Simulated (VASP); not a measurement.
# Rhodium: energy above the fitted minimum against volume, fitted and tested on a withheld row

System: Rhodium, 1 Rh in the cell, space group Fm-3m. From the study “A VASP study of Rhodium (PBE): structure first, properties next”.

Method: Birch-Murnaghan fit, PBE; plane waves and PAW (VASP 6.6.1). Spin-orbit coupling is left out; it would split some degenerate bands. All values are for a static lattice at zero temperature.

Computed values, one withheld:

```csv
volume (Å³/atom),energy above the fitted minimum (eV/atom)
13.121,0.05578
13.4,0.02592
13.68,0.00792
13.959,0.00040
14.238,0.00221
14.517,0.01206
14.796,?
```

**Question.** Choose a law, fit it, and give the withheld energy above the fitted minimum (volume = 14.796 Å³/atom).

**Law.** Energy against volume follows the Birch–Murnaghan form, which is a polynomial in the Eulerian strain: third order, a cubic in t = (V/13.959)^(−2/3) − 1. In symbols, E = c0 + c1 t + c2 t² + c3 t³, with energy above the fitted minimum in eV/atom.

**Fit.** Least squares on 6 rows gives c0 = 4.3223e-4, c1 = 0.199894, c2 = 25.6908 and c3 = 17.5131.

```csv
volume (Å³/atom),t,computed,fit,computed − fit
13.121,0.042137,0.05578,0.055781,-0.000001
13.4,0.027621,0.02592,0.025923,-0.000003
13.68,0.013551,0.00792,0.007902,0.000018
13.959,0,0.00040,0.000432,-0.000032
14.238,-0.013107,0.00221,0.002186,0.000024
14.517,-0.025792,0.01206,0.012066,-0.000006
```

The slope vanishes at t = -0.003906, so the minimum lies at V = 13.959 × (1 + t)^(−3/2) = 14.04 Å³/atom. There B = V d²E/dV² = (4/9)(1 + t)² (d²E/dt²) / V = 256 GPa.

**Prediction.** At volume = 14.796 Å³/atom, t = -0.038078, so the law predicts 0.029103 eV/atom. The computed value is 0.02942 eV/atom, 0.000317 above the prediction. The row lies beyond the fitted rows, so this is an extrapolation. The miss is 17 times the rms residual of the fit, 0.000018.

Measured cost of this study's runs, whether or not they are used above (VASP, PBE, Rh, 1 atom, cutoff 400 eV), all on 2 MPI ranks of Intel Xeon Platinum 8259CL at 2.50GHz (Skylake/Cascade Lake), shared host:

| run | k-mesh | runs | wall time |
| --- | --- | --- | --- |
| cell relaxation | 12×12×12 | 2 | 5 to 10 s each |
| SCF | 12×12×12 | 6 | 4.2 to 5.6 s each |
| SCF and bands | 12×12×12 | 1 | 10 s |
| SCF and DOS | 18×18×18 | 1 | 12 s |

[Lines on the potential files, build, host, timing and source positions are cut from VASP's logs without a mark.]

[Logs are printed without paths, hosts, clocks, repeated set-up lines and the standing remarks that a program may print on its own settings, such as how far it seeks lower states.]

[Hosts, paths, dates, database ids (printed as entryN), source tags and the programs' standing remarks are cut or masked in the printed files.]

[A measured line is paired with the nearest computed mode of its activity, which favours agreement.]

[In band tables of VASP the shares of atoms and orbitals are scaled to a sum of 1 inside the atoms' spheres.]
